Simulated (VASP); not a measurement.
Input of a VASP 6.6.1 run:

The input INCAR:

```
SYSTEM = Si
PREC     = Accurate       ! precision mode
ENCUT    = 520            ! plane-wave cutoff, eV
EDIFF    = 1E-6           ! SCF threshold, eV
ISMEAR   = 0              ! smearing method
SIGMA    = 0.05           ! smearing width, eV
LREAL    = .FALSE.        ! projectors in reciprocal space
LASPH    = .TRUE.         ! aspherical terms in the spheres
NELM     = 100            ! most SCF steps
ALGO     = Normal         ! electronic algorithm
ISIF     = 2              ! what is computed and relaxed
LWAVE    = .FALSE.        ! write WAVECAR
LCHARG   = .FALSE.        ! write CHGCAR
NBANDS   = 11             ! bands
```

File KPOINTS:

```
regular mesh
0
G
  12 12 12
  0 0 0
```

The input POSCAR:

```
Si
1.0
    0.0000000000      2.5180806240      2.8086671280
    2.5180806240      0.0000000000      2.8086671280
    2.5180806240      2.5180806240      0.0000000000
Si
2
Direct
    0.5000000000      0.5000000000      0.5000000000
    0.7500000000      0.7500000000      0.7500000000
```

Potentials or basis: VASP PAW LDA potentials, release 64 (Si).

Launch:

```sh
$ cat potpaw_LDA.64/Si/POTCAR > POTCAR
$ mpirun -np 1 vasp_std > vasp.out
```

(1) What does it give for the pressure?

(2) Predict the band gap on the k mesh.

Answers

(1) 11.4 GPa.

(2) none (metal or under the smearing width).

Cost: the LDA single point behind this (2 atoms in its input) needed 61 s of wall time on one MPI rank of Intel Xeon Platinum 8259CL (Skylake/Cascade Lake). The host was shared, so the time is rough.
